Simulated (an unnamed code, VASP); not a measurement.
# BaTiO3: VASP beside the unnamed code, part 2 of 2

One calculation is typed for both programs; each brings its own data sets and cutoff. How far apart do they land? The cell is taken from a series of VASP runs on this material, whose earlier steps may have relaxed, scaled or displaced it; both programs get it as it stands.

VASP 6.6.1 and the unnamed code.

So far: The structure; VASP: relaxation of cell and atoms, PBEsol, DFT+U.

## Step 3: unnamed code: relaxation of cell and atoms, PBEsol, DFT+U

Level of this step: the unnamed code beside VASP: Kohn-Sham DFT, plane waves, PBEsol, DFT+U (unnamed code).

The unnamed code runs on its default PAW (the set named soft_2) files.

The same cell, functional, mesh and smearing now go to the unnamed code, which takes its cutoff from its data sets.

Input file input.yaml:

```yaml
crystal:
  lattice:
    - [3.99048, 0.0, 0.0]
    - [0.0, 3.99048, 0.0]
    - [0.0, 0.0, 4.02303]
  atoms:
    - { symbol: Ba, position: [0.0, 0.0, 0.0] }
    - { symbol: Ti, position: [0.5, 0.5, 0.522], spin: 1.0 }
    - { symbol: O, position: [0.0, 0.5, 0.488] }
    - { symbol: O, position: [0.5, 0.0, 0.488] }
    - { symbol: O, position: [0.5, 0.5, 0.979] }
hamiltonian:
  xc: pbesol
  pseudopotentials: { kind: paw }
  hubbard: { sites: [{ species: Ti, l: d, u_eff: 4.0 }] }
magnetization:
  spin_polarized: true
kpoints:
  mp_grid: { grid: [6, 6, 6] }
scf:
  occupations: { method: gaussian, width: 0.03 }
relax:
  f_tol: 0.01
  max_steps: 60
  cell: { stress_tol: 0.05 }
output:
  forces: true
  stress: true
```

Run with:

```bash
$ dft run input.yaml --threads 4 --pin off --max-ram 9216MiB --backend cpu --events-out ev --progress --plain --runs-dir out
```

Numbers of over 12 decimals in the logs are rounded to 6 here.

Output:

```text
Ba: projections on atomic orbitals take those of the free atom [Kr 4d10] 5s2 5p6 6s2, of charge +0.00 (hamiltonian.pseudopotentials.projection_atoms); the dataset's partial waves leave at most 9.7e-6 of an orbital's norm unspanned inside its sphere
Ti: projections on atomic orbitals take those of the free atom [Ne] 3s2 3p6 3d2 4s2, of charge +0.00 (hamiltonian.pseudopotentials.projection_atoms); the dataset's partial waves leave at most 4.1e-7 of an orbital's norm unspanned inside its sphere
O: projections on atomic orbitals take those of the free atom [He] 2s2 2p4, of charge +0.00 (hamiltonian.pseudopotentials.projection_atoms); the dataset's partial waves leave at most 1.9e-8 of an orbital's norm unspanned inside its sphere
Engine: dft, aarch64-unknown-linux-gnu
Pseudopotentials: kind: paw
Pseudopotential: Ba, paw, valence charge 10, recommended cutoff 420 eV (normal), Ba.paw
Pseudopotential: Ti, paw, valence charge 12, recommended cutoff 420 eV (normal), Ti.paw
Pseudopotential: O, paw, valence charge 6, recommended cutoff 420 eV (normal), O.paw
Functional definition: PBEsol
  exchange = pbesol_x
  correlation = pbesol_c
Crystal: 5 atoms, lattice volume = 64.062 Å³
Basis set: ecut = 420 eV, 1245 PW (Γ), exchange–correlation on 54×54×54 points (8 copies of the dense FFT grid, shifted against one another)
Bands: 26, of which v1, the nominal top of the filled ones, is band 20 counted from 1 (19 counted from 0)
Symmetry: 8 space group operations
Space group: P4mm (ITA 99), of the structure as read, at distance tolerance 4.0e-5 Å
Magnetic group: BNS 99.163 (UNI 823), of the structure as read, at distance tolerance 4.0e-5 Å
k-points: 40 of 216 (time reversal used)
Non-local potential: Ba, projectors of the file, l = 0: 3, l = 1: 2, l = 2: 2, l = 3: 2
Non-local potential: Ti, projectors of the file, l = 0: 3, l = 1: 2, l = 2: 3, l = 3: 1
Non-local potential: O, projectors of the file, l = 0: 2, l = 1: 2, l = 2: 1
PAW form: soft (Blöchl's): semilocal exchange-correlation on the pseudo side does not see the compensation charge
PAW frozen core: Ba, regenerated for the run's functional, and the local potential with it (the file was generated under x = pbe(κ = 0.804, μ = 0.219515), c = pbe(β = 0.066725))
PAW frozen core: Ti, regenerated for the run's functional, and the local potential with it (the file was generated under x = pbe(κ = 0.804, μ = 0.219515), c = pbe(β = 0.066725))
PAW frozen core: O, regenerated for the run's functional, and the local potential with it (the file was generated under x = pbe(κ = 0.804, μ = 0.219515), c = pbe(β = 0.066725))
PAW one-centre angular grid: Ba, 194 points (default); XC on 64 Gauss nodes
PAW one-centre angular grid: Ti, 590 points (default); XC on 64 Gauss nodes
PAW one-centre angular grid: O, 110 points (default); XC on 64 Gauss nodes
Initial density: superposition of atomic densities (chi_scale 0.1, normalization cell, long waves kept (reshape's long-wave potential 0.00 eV rms))
Starting moments: Σ|m| = 1 μB on 1 of 5 sites
Initial wavefunctions: pseudopotential atomic-orbital guess
Functional: x = pbesol(κ = 0.804, μ = 0.123457), c = pbesol(β = 0.046)
SCF iter   1: F=—  HF=-10024.452542 eV  |F-HF|=—  |Δ(HF+E_count)|=         —  Δρ=4.96e-2 (↑4.96e-2 ↓2.31e-2)  dr2=3.12e0  dr2_m=3.38e-1  M=0.000 μB ∫|m|=0.383 μB  β_m=0.30  ethr=3.10e-3  ⟨swp⟩=8.1  Hψ=11517  notcnv=0
preconditioner: auto → Resta (q_TF=auto, 2.522 Å⁻¹)  ε∞=5.2  [insulator: Δε(μ)=2.549 eV  Ē_g=12.389 eV  σ=0.030 eV  W_gap=1.00  n_scr=18 (ndim 8)  ℏωp=25.4 eV  f_vac=0.000  D(μ)=0.00/eV (n_scr^D=0)  ε∞_Penn≈5.2]
spin=Collinear: Resta preconditioning applied to the charge; magnetization (m = ρ↑ − ρ↓) channel mixes plain (no charge-response kernel on spin).
SCF iter   2: F=—  HF=-10024.083227 eV  |F-HF|=—  |Δ(HF+E_count)|=   3.69e-1  Δρ=3.22e-2 (↑3.22e-2 ↓1.81e-2)  dr2=1.30e0  dr2_m=1.68e-1  M=0.000 μB ∫|m|=0.359 μB  β_m=0.30  ethr=3.10e-3  ⟨swp⟩=2.7  Hψ=3266  notcnv=0  defer=145
SCF iter   3: F=—  HF=-10023.874631 eV  |F-HF|=—  |Δ(HF+E_count)|=   2.09e-1  Δρ=1.72e-2 (↑1.07e-2 ↓1.72e-2)  dr2=1.60e-1  dr2_m=7.58e-2  M=0.000 μB ∫|m|=0.369 μB  β_m=0.30  ethr=3.10e-3  ⟨swp⟩=3.7  Hψ=4705  notcnv=0  defer=150
SCF iter   4: F=—  HF=-10023.924584 eV  |F-HF|=—  |Δ(HF+E_count)|=   5.00e-2  Δρ=1.57e-2 (↑1.57e-2 ↓7.94e-3)  dr2=1.98e-1  dr2_m=5.30e-2  M=0.000 μB ∫|m|=0.270 μB  β_m=0.30  ethr=3.99e-4  ⟨swp⟩=3.2  Hψ=4606  notcnv=0  defer=151
SCF iter   5: F=—  HF=-10023.915707 eV  |F-HF|=—  |Δ(HF+E_count)|=   8.88e-3  Δρ=9.38e-3 (↑5.17e-3 ↓9.38e-3)  dr2=2.14e-2  dr2_m=2.73e-2  M=0.000 μB ∫|m|=0.250 μB  β_m=0.30  ethr=3.99e-4  ⟨swp⟩=3.2  Hψ=4203  notcnv=0  defer=149
SCF iter   6: F=—  HF=-10023.929426 eV  |F-HF|=—  |Δ(HF+E_count)|=   1.37e-2  Δρ=5.95e-3 (↑5.95e-3 ↓5.22e-3)  dr2=9.49e-4  dr2_m=1.79e-2  M=0.000 μB ∫|m|=0.205 μB  β_m=0.30  ethr=5.36e-5  ⟨swp⟩=2.9  Hψ=4196  notcnv=0  defer=149
SCF iter   7: F=—  HF=-10023.939494 eV  |F-HF|=—  |Δ(HF+E_count)|=   1.01e-2  Δρ=5.03e-3 (↑3.76e-3 ↓5.03e-3)  dr2=1.75e-3  dr2_m=1.12e-2  M=0.000 μB ∫|m|=0.174 μB  β_m=0.30  ethr=2.37e-6  ⟨swp⟩=2.7  Hψ=4037  notcnv=0  defer=149
Mixer restart at iter 7: flushing history
[...]
SCF iter   4: F=—  HF=-10023.944519 eV  |F-HF|=—  |Δ(HF+E_count)|=   6.12e-2  Δρ=1.87e-2 (↑1.87e-2 ↓9.49e-3)  dr2=2.35e-1  dr2_m=8.25e-2  M=0.000 μB ∫|m|=0.253 μB  β_m=0.30  ethr=4.12e-4  ⟨swp⟩=3.1  Hψ=4675  notcnv=0  defer=150
SCF iter   5: F=—  HF=-10023.931018 eV  |F-HF|=—  |Δ(HF+E_count)|=   1.35e-2  Δρ=1.14e-2 (↑6.29e-3 ↓1.14e-2)  dr2=2.47e-2  dr2_m=4.19e-2  M=0.000 μB ∫|m|=0.239 μB  β_m=0.30  ethr=4.12e-4  ⟨swp⟩=3.1  Hψ=4278  notcnv=0  defer=146
SCF iter   6: F=—  HF=-10023.945270 eV  |F-HF|=—  |Δ(HF+E_count)|=   1.43e-2  Δρ=7.33e-3 (↑7.33e-3 ↓6.26e-3)  dr2=1.09e-3  dr2_m=2.64e-2  M=0.000 μB ∫|m|=0.194 μB  β_m=0.30  ethr=6.17e-5  ⟨swp⟩=3.0  Hψ=4265  notcnv=0  defer=146
SCF iter   7: F=—  HF=-10023.955649 eV  |F-HF|=—  |Δ(HF+E_count)|=   1.04e-2  Δρ=5.89e-3 (↑4.63e-3 ↓5.89e-3)  dr2=1.97e-3  dr2_m=1.58e-2  M=0.000 μB ∫|m|=0.165 μB  β_m=0.30  ethr=2.73e-6  ⟨swp⟩=2.7  Hψ=4070  notcnv=0  defer=146
Mixer restart at iter 7: flushing history
spin-set hold released at iteration 7 (site moments contracting): the magnetisation degrees of freedom join the quasi-Newton model from the next iteration; the mixer history was flushed
SCF iter   8: F=—  HF=-10023.961765 eV  |F-HF|=—  |Δ(HF+E_count)|=   6.12e-3  Δρ=4.38e-3 (↑3.98e-3 ↓4.38e-3)  dr2=3.36e-4  dr2_m=1.01e-2  M=0.000 μB ∫|m|=0.138 μB  β_m=0.65  ethr=2.73e-6  ⟨swp⟩=2.0  Hψ=3293  notcnv=0  defer=146
SCF iter   9: F=—  HF=-10023.972886 eV  |F-HF|=—  |Δ(HF+E_count)|=   1.11e-2  Δρ=2.29e-3 (↑3.16e-4 ↓2.29e-3)  dr2=3.82e-3  dr2_m=6.22e-4  M=0.000 μB ∫|m|=0.044 μB  β_m=0.58  ethr=8.39e-7  ⟨swp⟩=2.6  Hψ=4005  notcnv=0  defer=146
SCF iter  10: F=—  HF=-10023.972639 eV  |F-HF|=—  |Δ(HF+E_count)|=   2.47e-4  Δρ=7.84e-4 (↑7.84e-4 ↓5.14e-4)  dr2=8.58e-5  dr2_m=2.36e-4  M=0.000 μB ∫|m|=0.022 μB  β_m=0.79  ethr=8.39e-7  ⟨swp⟩=2.3  Hψ=4103  notcnv=0  defer=146
SCF iter  11: F=—  HF=-10023.972819 eV  |F-HF|=—  |Δ(HF+E_count)|=   1.81e-4  Δρ=1.49e-4 (↑1.29e-4 ↓1.49e-4)  dr2=1.74e-6  dr2_m=1.07e-5  M=0.000 μB ∫|m|=0.005 μB  β_m=0.90  ethr=2.14e-7  ⟨swp⟩=2.1  Hψ=3458  notcnv=0  defer=146
SCF iter  12: F=—  HF=-10023.972829 eV  |F-HF|=—  |Δ(HF+E_count)|=   9.35e-6  Δρ=2.45e-5 (↑2.45e-5 ↓2.05e-5)  dr2=8.07e-7  dr2_m=8.51e-8  M=0.000 μB ∫|m|=0.000 μB  β_m=0.81  ethr=4.35e-9  ⟨swp⟩=2.9  Hψ=3966  notcnv=0  defer=146
SCF iter  13: F=—  HF=-10023.972829 eV  |F-HF|=—  |Δ(HF+E_count)|=   1.26e-7  Δρ=9.39e-6 (↑6.89e-6 ↓9.39e-6)  dr2=1.24e-7  dr2_m=1.02e-8  M=0.000 μB ∫|m|=0.000 μB  β_m=0.88  ethr=2.02e-9  ⟨swp⟩=2.0  Hψ=3498  notcnv=0  defer=146
iter 14 did not close the SCF: its close was put off for a magnetic moment that had not settled (scf_convergence_deferred on its scf_iter line)
SCF iter  14: F=-10023.972828 eV  HF=-10023.972829 eV  |F-HF|=5.05e-8  |Δ(HF+E_count)|=   8.72e-9  Δρ=5.42e-6 (↑5.26e-6 ↓5.42e-6)  dr2=5.70e-8  dr2_m=7.83e-10  M=0.000 μB ∫|m|=0.000 μB  β_m=0.72  ethr=2.50e-10  ⟨swp⟩=2.9  Hψ=4792  notcnv=0
iter 15 did not close the SCF: its close was put off for a magnetic moment that had not settled (scf_convergence_deferred on its scf_iter line)
SCF iter  15: F=-10023.972828 eV  HF=-10023.972828 eV  |F-HF|=1.47e-10  |Δ(HF+E_count)|=   1.11e-8  Δρ=5.33e-7 (↑5.30e-7 ↓5.33e-7)  dr2=2.31e-10  dr2_m=8.67e-11  M=0.000 μB ∫|m|=0.000 μB  β_m=0.86  ethr=1.42e-10  ⟨swp⟩=1.1  Hψ=5403  notcnv=0
SCF iter  16: F=-10023.972828 eV  HF=-10023.972828 eV  |F-HF|=3.64e-11  |Δ(HF+E_count)|=  2.73e-10  Δρ=1.74e-7 (↑1.74e-7 ↓1.50e-7)  dr2=5.47e-11  dr2_m=2.80e-12  M=0.000 μB ∫|m|=0.000 μB  ethr=1.00e-12  ⟨swp⟩=1.7  Hψ=5782  notcnv=0
SCF 1 converged in 16 iterations: F = -10023.972828 eV  dr2 = 5.47e-11
SCF converged after 4 iterations
Magnetization: 0.0000 μB (20.0000 up, 20.0000 down)
Absolute magnetization: 0.0000 μB (∫|ρ↑−ρ↓|, with the PAW one-centre terms)
Spin contamination: 0.0000 ħ² per cell (⟨S²⟩ above its minimum at these occupations)
Per-site moments (μB) at R_I (Å): [(1.132636428072748e-8, 1.154046), (2.6830190917468697e-7, 0.795729), (-1.6718732021308765e-7, 0.820750), (-1.6718732036393472e-7, 0.820750), (-2.0693390750825352e-7, 0.795729)]
Free energy (F): -10023.972828 eV
Harris-Foulkes:  -10023.972828 eV  (|F-HF|=1.09e-11)
Internal energy: -10023.972828 eV  (E = F + TS)
E sigma→0 (E₀):  -10023.972828 eV
Fermi energy:    11.699336 eV
--- Per-component energies (eV) ---
  E_band       = -137.362768
  E_kinetic    = 968.361393
  E_local      = -2067.027228  (includes V_loc(G=0)·N_el)
  E_nonlocal   = 205.479849
  E_hartree    = 802.828713
  E_xc         = -486.824477
  E_vxc        = -543.848564  (∫ρ·V_xc dr)
  E_hubbard    = 3.381313  (on-site DFT+U / exact-exchange correction)
  E_vhub       = 2.344985  (the Hubbard potential's part of the band-sum identity)
  E_paw        = -6616.038429  (= ΣΔE_a)
  E_vpaw       = -308.338054  (= ΣTr[D̂ρ^β])
  E_aug_tail   = 0.007511  (compensation charges beyond the density's cutoff)
  E_ewald      = -2834.538153
  E_core_change = 0.396681  (= ΣΔE_core)
  E_smearing   = -0.000000  (= −TS)
  E_closure    = 0.000000  (closes the sum)
  Σ components = -10023.972828   (vs F -10023.972828, Δ=0.00e0)
--- Forces (eV/Å), atoms counted from 1 ---
  atom   1  Ba     0.00000000     0.00000000     0.00021336
  atom   2  Ti     0.00000000     0.00000000    -0.00021486
  atom   3  O      0.00000000     0.00000000    -0.00003709
  atom   4  O     -0.00000000    -0.00000000    -0.00003709
  atom   5  O      0.00000000     0.00000000     0.00007785
  max |Σ_I F_I| component: 2.16e-6 eV/Å
--- Stress (GPa, compression-positive) ---
       -0.008064       0.000000      -0.000000
        0.000000      -0.008064      -0.000000
       -0.000000      -0.000000      -0.011795
  P = ⅓ Tr σ = -0.0093 GPa (-0.093 kbar)
--- Relaxed structure (8 steps of the walk, 7 accepted, 2 SCFs on fresh bases) ---
  F+E_penalty+E_count = -10023.97282850 eV   max|allowed force component| = 2.153e-4 eV/Å   (the final SCF, on the basis selected at the relaxed cell)
  cell:  # Å, volume = 63.1415 Å³
    - [3.978062, 0, -7.40132761469534e-18]
    - [0, 3.978062, 0]
    - [-7.461699603493263e-18, 0, 3.989990]
  atoms:
    - { symbol: Ba, position: [-1.8272169988762635e-19, 0, -0.000932854] }
    - { symbol: Ti, position: [0.5, 0.5, 0.505071] }
    - { symbol: O, position: [8.149484725707077e-19, 0.5, 0.492161] }
    - { symbol: O, position: [0.5, 0, 0.492161] }
    - { symbol: O, position: [0.5, 0.5, 0.988541] }
```

It took 92 s on 4 threads of Arm Neoverse N1, shared host; peak memory 0.54 GiB; 5.9 min of CPU time.

## Step 4: Comparison

Known differences besides the potentials themselves: U acts on the PAW sphere in VASP and on atomic orbitals in the unnamed code, so only states and trends compare; both relaxations stop at a tolerance, which leaves soft axes loose, and VASP keeps its plane-wave basis; the cutoff is 420 eV in the unnamed code and 520 eV in VASP; the unnamed code makes its cores anew for this functional, VASP keeps those of its PBE data sets; the unnamed code adds a Pulay correction to the stress that steers its cell, VASP none. Total energies have different zeros and are not compared.

Compared:

```csv
quantity,unnamed code,VASP,difference
volume (Å³),63.14,64.42,-1.99 %
"edge a after relaxation, in the typed setting (Å)",3.978,4.009,-0.76 %
"edge c after relaxation, in the typed setting (Å)",3.990,4.009,-0.48 %
```

The walks stopped with -0.01 GPa left in the unnamed code and 0.01 GPa in VASP; each walk ends within a tolerance, so the volume difference is uncertain by about these residues over the bulk modulus, most in soft cells. Found at a tolerance of 0.01 Å, the end structures differ in symmetry: P4mm in the unnamed code, Pm-3m in VASP.

## Step 5: VASP: relaxation of cell and atoms, PBEsol with D3(BJ), DFT+U

The relaxed volume is the usual yardstick between codes: its relative difference is about their pressure difference at one cell divided by the bulk modulus.

Input file INCAR:

```
SYSTEM = BaTiO3
PREC = Accurate
ENCUT = 520
EDIFF = 1E-07
NELM = 100
ISMEAR = 0
SIGMA = 0.03
LREAL = .FALSE.
ALGO = Normal
GGA = PS
IVDW = 12
NBANDS = 29
ISPIN = 2
MAGMOM = 0 1 0 0 0
LDAU = .TRUE.
LDAUTYPE = 2
LDAUL = -1 2 -1
LDAUU = 0 4 0
LDAUJ = 0 0 0
LDAUPRINT = 1
LASPH = .TRUE.
LMAXMIX = 4
LORBIT = 11
LWAVE = .FALSE.
LCHARG = .FALSE.
KPAR = 8
IBRION = 2
NSW = 50
ISIF = 3
EDIFFG = -0.002
```

Input file POSCAR:

```
BaTiO3
1.0
    3.9904800000      0.0000000000      0.0000000000
    0.0000000000      3.9904800000      0.0000000000
    0.0000000000      0.0000000000      4.0230300000
Ba Ti O
1 1 3
Direct
    0.0000000000      0.0000000000      0.0000000000
    0.5000000000      0.5000000000      0.5220000000
    0.0000000000      0.5000000000      0.4880000000
    0.5000000000      0.0000000000      0.4880000000
    0.5000000000      0.5000000000      0.9790000000
```

Input file KPOINTS:

```
Automatic mesh
0
Gamma
6 6 6
0 0 0
```

Potentials, in the order of the species: Ba_sv, Ti_sv and O (PBE family, release 64).

Run with:

```bash
$ mpirun -np 8 vasp_std
```

Output:

```text
[banner, memory and clock lines left out]
running    8 mpi-ranks, on    1 nodes
[...]
[... a notice as in an earlier step ...]

 [... a notice as in an earlier step ...]

 LDA part: xc-table for (Slater+PW92), standard interpolation
 POSCAR, INCAR and KPOINTS ok, starting setup
[...]
entering main loop
       N       E                     dE             d eps       ncg     rms          rms(c)
[... 16 cycles as in an earlier step ...]
   1 F= -.40552624E+02 E0= -.40552624E+02  d E =-.405526E+02  mag=    -0.0000
[... from here on, the cycles between the ionic steps are left out ...]
   8 F= -.40612813E+02 E0= -.40612813E+02  d E =-.147131E-02  mag=     0.0000
   9 F= -.40613181E+02 E0= -.40613181E+02  d E =-.183940E-02  mag=     0.0000
  10 F= -.40613963E+02 E0= -.40613963E+02  d E =-.781336E-03  mag=     0.0000
  11 F= -.40613973E+02 E0= -.40613973E+02  d E =-.792035E-03  mag=    -0.0000
  12 F= -.40614189E+02 E0= -.40614189E+02  d E =-.215368E-03  mag=     0.0000
  13 F= -.40614305E+02 E0= -.40614305E+02  d E =-.331231E-03  mag=     0.0000
  14 F= -.40614334E+02 E0= -.40614334E+02  d E =-.289174E-04  mag=     0.0000
  15 F= -.40614333E+02 E0= -.40614333E+02  d E =-.288742E-04  mag=     0.0000
  16 F= -.40614356E+02 E0= -.40614356E+02  d E =-.224962E-04  mag=     0.0000
  17 F= -.40614357E+02 E0= -.40614357E+02  d E =-.239158E-04  mag=     0.0000
[...]
reached required accuracy - stopping structural energy minimisation
```

From OUTCAR (step 5):

```text
 Edisp (eV)   -1.34088

 Edisp (eV)   -1.34101

  Total      -0.00095    -0.00095    -0.00763     0.00000     0.00000     0.00000
  in kB      -0.02415    -0.02415    -0.19352     0.00000     0.00000     0.00000
  external pressure =       -0.08 kB  Pullay stress =        0.00 kB

 POSITION                                       TOTAL-FORCE (eV/Angst)
 -----------------------------------------------------------------------------------
      0.00000      0.00000      3.96562        -0.000000     -0.000000     -0.001104
      1.99151      1.99151      1.97388        -0.000000     -0.000000     -0.001632
      0.00000      1.99151      1.97323         0.000000      0.000000      0.001534
      1.99151      0.00000      1.97323        -0.000000      0.000000      0.001534
      1.99151      1.99151      3.96517        -0.000000     -0.000000     -0.000331
 -----------------------------------------------------------------------------------
    total drift:                                0.000000      0.000000     -0.001014

  FREE ENERGIE OF THE ION-ELECTRON SYSTEM (eV)
  ---------------------------------------------------
  free  energy   TOTEN  =       -40.6143573824 eV

  energy  without entropy=      -40.6143573824  energy(sigma->0) =      -40.61435738

 magnetization (x)
# of ion       s       p       d       tot
------------------------------------------
    1       -0.000  -0.000   0.000  -0.000
    2        0.000   0.000   0.000   0.000
    3       -0.000  -0.000   0.000  -0.000
    4       -0.000  -0.000   0.000  -0.000
    5        0.000  -0.000   0.000  -0.000
--------------------------------------------------
tot         -0.000  -0.000   0.000   0.000

[... 2 parts as in an earlier step ...]

[... 2 further parts left out ...]
[key lines of the parts left out:]
E-fermi :   4.0994
```

## Step 6: unnamed code: relaxation of cell and atoms, PBEsol with D3(BJ), DFT+U

The same cell, functional, mesh and smearing now go to the unnamed code, which takes its cutoff from its data sets.

The cell is taken from a series of VASP runs on this material, whose earlier steps may have relaxed, scaled or displaced it; both programs get it as it stands.

Edit input.yaml of step 3 so:

```diff
@@ -14,2 +14,3 @@
   pseudopotentials: { kind: paw }
+  dispersion: d3bj
   hubbard: { sites: [{ species: Ti, l: d, u_eff: 4.0 }] }
@@ -28 +29,5 @@
   stress: true
+  write_density: true
+  write_potential: true
+  elf: true
+  volumetric_format: npy
```

Run with:

```bash
$ dft run input.yaml --threads 4 --pin off --max-ram 9216MiB --backend cpu --events-out ev --progress --plain --runs-dir out
```

Output:

```text
[...]
Crystal: 5 atoms, lattice volume = 64.062 Å³
Basis set: ecut = 420 eV, 1245 PW (Γ), exchange–correlation on 54×54×54 points (8 copies of the dense FFT grid, shifted against one another)
Bands: 26, of which v1, the nominal top of the filled ones, is band 20 counted from 1 (19 counted from 0)
Symmetry: 8 space group operations
[...]
cell:  # Å, volume = 61.7966 Å³
    - [3.953552, 0, -1.64611353617436e-17]
    - [0, 3.953552, 0]
    - [-1.6595407418244264e-17, 0, 3.953569]
  atoms:
    - { symbol: Ba, position: [-8.919838578520775e-19, 0, -0.00455387] }
    - { symbol: Ti, position: [0.5, 0.5, 0.495527] }
    - { symbol: O, position: [1.4394668966179205e-18, 0.5, 0.495349] }
    - { symbol: O, position: [0.5, 0, 0.495349] }
    - { symbol: O, position: [0.5, 0.5, 0.995329] }
[key lines of the parts left out:]
SCF converged after 4 iterations
Magnetization: 0.0000 μB (20.0000 up, 20.0000 down)
Free energy (F): -10025.331673 eV
Fermi energy:    12.015687 eV
P = ⅓ Tr σ = -0.0024 GPa (-0.024 kbar)
```

Elapsed: 1.7 min, on 4 threads; peak memory 0.55 GiB.

## Step 7: Differences

The two programs side by side:

```csv
quantity,unnamed code,VASP,difference
volume (Å³),61.80,63.20,-2.22 %
"edge a after relaxation, in the typed setting (Å)",3.954,3.983,-0.74 %
```

The walks stopped with 0.00 GPa left in the unnamed code and -0.01 GPa in VASP; each walk ends within a tolerance, so the volume difference is uncertain by about these residues over the bulk modulus, most in soft cells.

## Step 8: Summary of results

```json
{
  "difference in volume (relaxation of cell and atoms, PBEsol, DFT+U)": "-2.0 %",
  "difference in volume (relaxation of cell and atoms, PBEsol with D3(BJ), DFT+U)": "-2.2 %"
}
```

What this shows: The difference in volume is -2.2 % (relaxation of cell and atoms, PBEsol with D3(BJ), DFT+U). How closely two codes agree says nothing of how well the functional describes the real material.

[Lines on the potential files, build, host, timing and source positions are cut from VASP's logs without a mark.]

[Logs are printed without paths, hosts, clocks, repeated set-up lines and the standing remarks that a program may print on its own settings, such as how far it seeks lower states.]

[Hosts, paths, dates, database ids (printed as entryN), source tags and the programs' standing remarks are cut or masked in the printed files.]
